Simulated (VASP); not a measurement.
# LaSi3Ru (I4mm) in VASP: single point with r2SCAN+rVV10

Aim: the single point of LaSi3Ru with r2SCAN+rVV10.

Everything below comes from runs of VASP 6.6.1. Logs are shortened: lines on timing, memory, paths and dates and some standing lists are left out, and cuts for length are marked.

## Step 1: The cell of the first run

Symmetry: I4mm, No. 107, tetragonal system. Conventional cell: a = 4.265 Å, b = 4.265 Å, c = 9.964 Å, α = 90.00°, β = 90.00°, γ = 90.00°. Within 4.3 Å of La (site symmetry 4mm) lie 13 Si at 3.12 to 4.17 Å and 5 Ru at 3.39 to 3.42 Å and 4 La at 4.27 Å. Within 3.2 Å of Si (site symmetry 4mm) lie 1 Ru at 2.37 Å and 4 Si at 2.65 Å and 4 La at 3.12 Å. Si (site symmetry 2mm) has 2 Ru at 2.38 Å and 6 Si at 2.65 to 3.02 Å and 2 La at 3.19 Å within 3.2 Å. Ru (site symmetry 4mm) has 5 Si at 2.37 to 2.38 Å within 3.1 Å.

## Step 2: Single point, r2SCAN+rVV10

Contents of POSCAR:

```
LaSi3Ru
1.0
   -2.1327286600      2.1327286600      4.9822326100
    2.1327286600     -2.1327286600      4.9822326100
    2.1327286600      2.1327286600     -4.9822326100
La Si Ru
1 3 1
Direct
    0.9992937100      0.9992937100      0.0000000000
    0.4177275300      0.4177275300      0.0000000000
    0.2606647200      0.7606647200      0.5000000000
    0.7606647200      0.2606647200      0.5000000000
    0.6556503100      0.6556503100      0.0000000000
```

Contents of INCAR.step1:

```
ALGO = Normal
EDIFF = 1E-5
ENCUT = 550
GGA = PE
GGA_COMPAT = False
ISMEAR = 0
LASPH = True
LCHARG = False
LMAXMIX = 6
LREAL = False
LWAVE = True
NBANDS = 26
NELM = 200
PREC = Accurate
SIGMA = 0.1
```

Contents of INCAR.step2:

```
ALGO = Normal
BPARAM = 11.95
CPARAM = 0.0093
EDIFF = 1E-6
ENCUT = 550
GGA_COMPAT = False
ISIF = 2
ISMEAR = 0
ISTART = 1
IVDW_NL = 2
LASPH = True
LCHARG = False
LMAXMIX = 6
LMIXTAU = True
LREAL = False
LUSE_VDW = True
LWAVE = False
METAGGA = R2SCAN
NBANDS = 26
NELM = 200
PREC = Accurate
SIGMA = 0.1
```

Contents of KPOINTS:

```
k-points
0
Gamma
  6 6 6
```

Potentials or basis: VASP PAW PBE potentials, release 64 (La, Si, Ru_pv).

On the command line:

```console
$ cat potpaw_PBE.64/La/POTCAR potpaw_PBE.64/Si/POTCAR potpaw_PBE.64/Ru_pv/POTCAR > POTCAR
$ cp INCAR.step1 INCAR
$ mpirun -np 1 vasp_std > vasp.out
$ cp INCAR.step2 INCAR
$ mpirun -np 1 vasp_std > vasp.out
```

OUTCAR:

```text
BPARAM = 11.95
   EDIFF = 1E-6
   ENCUT = 550
   ISIF = 2
   ISMEAR = 0
   ISTART = 1
   IVDW_NL = 2
   LASPH = True
   LREAL = False
   METAGGA = R2SCAN
   NELM = 200
   PREC = Accurate

 ion  position               nearest neighbor table
   1  0.999  0.999  0.000-   2 3.12   2 3.12   2 3.12   2 3.12   4 3.19   4 3.19   3 3.19   3 3.19
                             4 3.37   3 3.37   4 3.37   3 3.37   5 3.39   5 3.39   5 3.39   5 3.39
   2  0.418  0.418  0.000-   5 2.37   4 2.65   3 2.65   3 2.65   4 2.65   1 3.12   1 3.12   1 3.12
                             1 3.12
   3  0.261  0.761  0.500-   5 2.38   5 2.38   2 2.65   2 2.65   4 3.02   4 3.02   4 3.02   4 3.02
                             1 3.19   1 3.19   1 3.37   1 3.37
   4  0.761  0.261  0.500-   5 2.38   5 2.38   2 2.65   2 2.65   3 3.02   3 3.02   3 3.02   3 3.02
                             1 3.19   1 3.19   1 3.37   1 3.37
   5  0.656  0.656  0.000-   2 2.37   4 2.38   3 2.38   3 2.38   4 2.38   1 3.39   1 3.39   1 3.39
                             1 3.39   1 3.42

  LATTYP: Found a body centered tetragonal cell.
 ALAT       =     4.2654573200
 C/A-ratio  =     2.3360836770

  Lattice vectors:

 A1 = (  -2.1327286600,   2.1327286600,   4.9822326100)
 A2 = (   2.1327286600,  -2.1327286600,   4.9822326100)
 A3 = (   2.1327286600,   2.1327286600,  -4.9822326100)

Analysis of symmetry for initial positions (statically):
=====================================================================
 Subroutine PRICEL returns:
 Original cell was already a primitive cell.

 Routine SETGRP: Setting up the symmetry group for a
 body centered tetragonal supercell.

 Subroutine GETGRP returns: Found  8 space group operations
 (whereof  8 operations were pure point group operations)
 out of a pool of 16 trial point group operations.

The static configuration has the point symmetry C_4v.

Analysis of symmetry for dynamics (positions and initial velocities):
=====================================================================
 Subroutine PRICEL returns:
 Original cell was already a primitive cell.

 Routine SETGRP: Setting up the symmetry group for a
 body centered tetragonal supercell.

 Subroutine GETGRP returns: Found  8 space group operations
 (whereof  8 operations were pure point group operations)
 out of a pool of 16 trial point group operations.

The dynamic configuration has the point symmetry C_4v.

 Subroutine INISYM returns: Found  8 space group operations
 (whereof  8 operations are pure point group operations),
 and found     1 'primitive' translations

----------------------------------------------------------------------------------------

                                     Primitive cell

  volume of cell :      90.6474

  direct lattice vectors                    reciprocal lattice vectors
    -2.132728660  2.132728660  4.982232610     0.000000000  0.234441450  0.100356615
     2.132728660 -2.132728660  4.982232610     0.234441450  0.000000000  0.100356615
     2.132728660  2.132728660 -4.982232610     0.234441450  0.234441450  0.000000000

  length of vectors
     5.824062573  5.824062573  5.824062573     0.255018124  0.255018124  0.331550278

  position of ions in fractional coordinates (direct lattice)
     0.999293710  0.999293710  0.000000000
     0.417727530  0.417727530  0.000000000
     0.260664720  0.760664720  0.500000000
     0.760664720  0.260664720  0.500000000
     0.655650310  0.655650310  0.000000000

  ion indices of the primitive-cell ions
   primitive index   ion index
                 1           1
                 2           2
                 3           3
                 4           4
                 5           5

----------------------------------------------------------------------------------------

 KPOINTS: k-points

Automatic generation of k-mesh.
 Grid dimensions read from file:
 generate k-points for:    6    6    6

 Generating k-lattice:

  Cartesian coordinates                     Fractional coordinates (reciprocal lattice)
     0.000000000  0.039073575  0.016726103     0.166666667 -0.000000000  0.000000000
     0.039073575  0.000000000  0.016726103    -0.000000000  0.166666667  0.000000000
     0.039073575  0.039073575  0.000000000     0.000000000  0.000000000  0.166666667

  Length of vectors
     0.042503021  0.042503021  0.055258380

  Shift w.r.t. Gamma in fractional coordinates (k-lattice)
     0.000000000  0.000000000  0.000000000

 Subroutine IBZKPT returns following result:
 ===========================================

 Found     30 irreducible k-points:

 Following reciprocal coordinates:
            Coordinates               Weight
  0.000000  0.000000  0.000000      1.000000
  0.166667 -0.000000  0.000000      8.000000
  0.333333 -0.000000  0.000000      8.000000
  0.500000  0.000000  0.000000      4.000000
  0.166667  0.166667  0.000000      8.000000
  0.333333  0.166667  0.000000     16.000000
[... 16 lines left out ...]
 -0.333333 -0.333333  0.166667      8.000000
 -0.166667 -0.333333  0.166667      8.000000
 [... further k-points ...]
   k-points           NKPTS =     30   k-points in BZ     NKDIM =     30   number of bands    NBANDS=     26
   number of dos      NEDOS =    301   number of ions     NIONS =      5
   total plane-waves  NPLWV = 110592
   dimension x,y,z NGX =    48 NGY =   48 NGZ =   48
   dimension x,y,z NGXF=    96 NGYF=   96 NGZF=   96
   ions per type =               1   3   1
   NGX,Y,Z   is equivalent  to a cutoff of  13.70, 13.70, 13.70 a.u.
   NGXF,Y,Z  is equivalent  to a cutoff of  27.40, 27.40, 27.40 a.u.
 SYSTEM =  unknown system
   PREC   = accura    normal or accurate (medium, high low for compatibility)
   ISTART =      1    job   : 0-new  1-cont  2-samecut
   ICHARG =      0    charge: 1-file 2-atom 10-const
   ISPIN  =      1    spin polarized calculation?
   LNONCOLLINEAR =      F non collinear calculations
   LSORBIT =      F    spin-orbit coupling
   LASPH  =      T    aspherical Exc in radial PAW
   ENCUT  =  550.0 eV  40.42 Ry    6.36 a.u.  11.14 11.14 11.14*2*pi/ulx,y,z
   NELM   =    200;   NELMIN=  2; NELMDL=  0     # of ELM steps
   EDIFF  = 0.1E-05   stopping-criterion for ELM
   LREAL  =      F    real-space projection
   EDIFFG = 0.1E-04   stopping-criterion for IOM
   NSW    =      0    number of steps for IOM
   IBRION =     -1    ionic relax: 0-MD 1-quasi-New 2-CG
   NFREE  =      0    steps in history (QN), initial steepest desc. (CG)
   ISIF   =      2    stress and relaxation
   ISYM   =      2    0-nonsym 1-usesym 2-fastsym
   POTIM  = 0.5000    time-step for ionic-motion
   TEBEG  =    0.0;   TEEND  =   0.0 temperature during run
   PSTRESS=    0.0 pullay stress
   NELECT =      37.0000    total number of electrons
   NUPDOWN=      -1.0000    fix difference up-down
   EMIN   =  10.00;   EMAX   =-10.00  energy-range for DOS
   EFERMI =   0.00;   METHOD = LEGACY
   ISMEAR =     0;   SIGMA  =   0.10  broadening in eV -4-tet -1-fermi 0-gaus
   EFERMI_NEDOS =   21; number of points for ismear=-14 and -15
   IALGO  =     38    algorithm
   IMIX   =      4    mixing-type and parameters
     AMIX     =   0.40;   BMIX     =  1.00
     AMIX_MAG =   1.60;   BMIX_MAG =  1.00
  volume/ion in A,a.u.               =      18.13       122.34
  Fermi-wavevector in a.u.,A,eV,Ry     =   1.214387  2.294858 20.064989  1.474735
  Thomas-Fermi vector in A             =   2.349808
   LORBIT       =      0    0 simple, 1 ext, 2 COOP (PROOUT), +10 PAW based schemes
   METAGGA = R2SCAN    functional components
   LHFCALC =     F    Hartree Fock is set to
   AEXX    =    0.0000 exact exchange contribution
   IVDW_NL    =     2    kernel type
   BPARAM     =11.9500
   IVDW    =     0    specifies the selected vdW correction
   LEPSILON=     F    determine dielectric tensor
   LRPA    =     F    only Hartree local field effects (RPA)
 non-spin polarized calculation
 Gauss-broadening in eV      SIGMA  =   0.10
  energy-cutoff  :      550.00
  volume of cell :       90.65
 maximum number of plane-waves:      2678
 NGX is ok and might be reduce to    48
   NGX = 23   NGY = 23   NGZ = 23

 number of electron      37.0000000 magnetization

 Free energy of the ion-electron system (eV)
  ---------------------------------------------------
  ext. energy  EPLUGINS =         0.00000000
  ---------------------------------------------------
  free energy    TOTEN  =       -84.56086218 eV

  energy without entropy =      -84.55226578  energy(sigma->0) =      -84.55656398

 E-fermi :   9.4491     XC(G=0): -11.8714

 val. band max:        9.4427637591   @ k =   0.1667  -0.0000   0.0000
 cond. band min:       9.4565204103   @ k =  -0.1667   0.1667   0.1667
 fundamental gap:      0.0137566512
 Fermi energy:         9.4490583786

 k-point     1 :       0.0000    0.0000    0.0000
  band No.  band energies     occupation
      1     -33.9846      2.00000
      2     -33.9846      2.00000
      3     -33.9791      2.00000
      4     -23.7374      2.00000
      5      -7.2798      2.00000
      6      -7.0300      2.00000
[... 18 lines left out ...]
     25      12.4500      0.00000
     26      12.7365      0.00000

 k-point     2 :       0.1667   -0.0000    0.0000
  band No.  band energies     occupation
      1     -33.9859      2.00000
      2     -33.9845      2.00000
      3     -33.9789      2.00000
      4     -23.7324      2.00000
      5      -7.2820      2.00000
      6      -7.1403      2.00000
[... 18 lines left out ...]
     25      12.5149      0.00000
     26      12.7666      0.00000

 k-point     3 :       0.3333   -0.0000    0.0000
  band No.  band energies     occupation
      1     -33.9885      2.00000
      2     -33.9844      2.00000
      3     -33.9787      2.00000
      4     -23.7222      2.00000
      5      -7.3745      2.00000
      6      -7.2486      2.00000
[... 572 lines left out ...]
 k-point    23 :      -0.3333   -0.3333    0.1667
  band No.  band energies     occupation
      1     -33.9859      2.00000
      2     -33.9858      2.00000
      3     -33.9789      2.00000
      4     -23.7262      2.00000
      5      -7.3582      2.00000
      6      -7.1363      2.00000
[... 18 lines left out ...]
     25      12.5302      0.00000
     26      12.7163      0.00000

 k-point    24 :      -0.1667   -0.3333    0.1667
  band No.  band energies     occupation
      1     -33.9859      2.00000
      2     -33.9845      2.00000
      3     -33.9790      2.00000
      4     -23.7313      2.00000
      5      -7.3495      2.00000
      6      -7.1388      2.00000
[... 18 lines left out ...]
     25      12.5281      0.00000
     26      12.7340      0.00000

 [... further k-points ...]

------------------------ aborting loop because EDIFF is reached ----------------------------------------

  FORCE on cell =-STRESS in cart. coord.  units (eV):
  Direction    XX          YY          ZZ          XY          YZ          ZX
  --------------------------------------------------------------------------------------
  -------------------------------------------------------------------------------------
  Total       -0.5411452     -0.5411452     -0.2363954      0.0000000      0.0000000      0.0000000
  in kB       -9.5646523     -9.5646523     -4.1782496      0.0000000      0.0000000      0.0000000
  external PRESSURE =      -7.7691848 kB  Pullay stress =       0.0000000 kB

 VOLUME and BASIS-vectors are now :
 -----------------------------------------------------------------------------
  energy-cutoff  :      550.00
  volume of cell :       90.65
      direct lattice vectors                 reciprocal lattice vectors
    -2.132728660  2.132728660  4.982232610     0.000000000  0.234441450  0.100356615
     2.132728660 -2.132728660  4.982232610     0.234441450  0.000000000  0.100356615
     2.132728660  2.132728660 -4.982232610     0.234441450  0.234441450  0.000000000

 POSITION                                       TOTAL-FORCE (eV/Angst)
 -----------------------------------------------------------------------------------
      0.00000      0.00000      9.95743        -0.000000     -0.000000     -0.044135
      0.00000      0.00000      4.16243         0.000000      0.000000      0.075179
      2.13273      0.00000      2.59738        -0.000000     -0.000000      0.000033
      0.00000      2.13273      2.59738        -0.000000     -0.000000      0.000033
      0.00000      0.00000      6.53320        -0.000000     -0.000000     -0.031110
 -----------------------------------------------------------------------------------
    total drift:                                0.000000      0.000000      0.013266

  FREE ENERGIE OF THE ION-ELECTRON SYSTEM (eV)
  ---------------------------------------------------
  free  energy   TOTEN  =       -84.5608621767 eV

  energy  without entropy=      -84.5522657766  energy(sigma->0) =      -84.55656398
```

Run time: 29 min. Hardware: 1 thread of Intel Xeon 8259CL, shared host; peak memory 0.81 GiB.

What came out:

```
Free energy            : -84.5609 eV
Pressure               : -0.8 GPa
Largest force          : 0.075 eV/Å
Band gap on the k mesh : zero (an odd number of electrons rules out a gap without spin polarisation)
```

Forces in eV/Å, atoms in the order of the input:
```
La   0.000  0.000 -0.044
Si   0.000  0.000  0.075
Si   0.000  0.000  0.000
Si   0.000  0.000  0.000
Ru   0.000  0.000 -0.031
```

Levels at points of the mesh, in eV from the Fermi level:
```csv
k point,band 17,band 18,band 19,band 20,band 21,band 22
"(0.00, 0.00, 0.00)",-0.78,-0.78,0.60,0.60,1.91,2.66
"(0.50, 0.00, 0.00)",-1.53,-0.98,0.04,0.78,2.28,2.71
"(0.50, 0.50, 0.00)",-2.06,-1.34,-0.96,2.60,2.66,3.00
"(0.50, 0.50, 0.50)",-1.66,0.40,1.26,1.26,2.06,2.18
```

Caveat: the PAW data sets were made with another functional, which shifts forces and pressure a little; spin-orbit coupling is left out, which moves the levels of the heavy elements; an odd number of electrons without spin polarisation forces a metal; a magnetic or distorted state may lie lower.
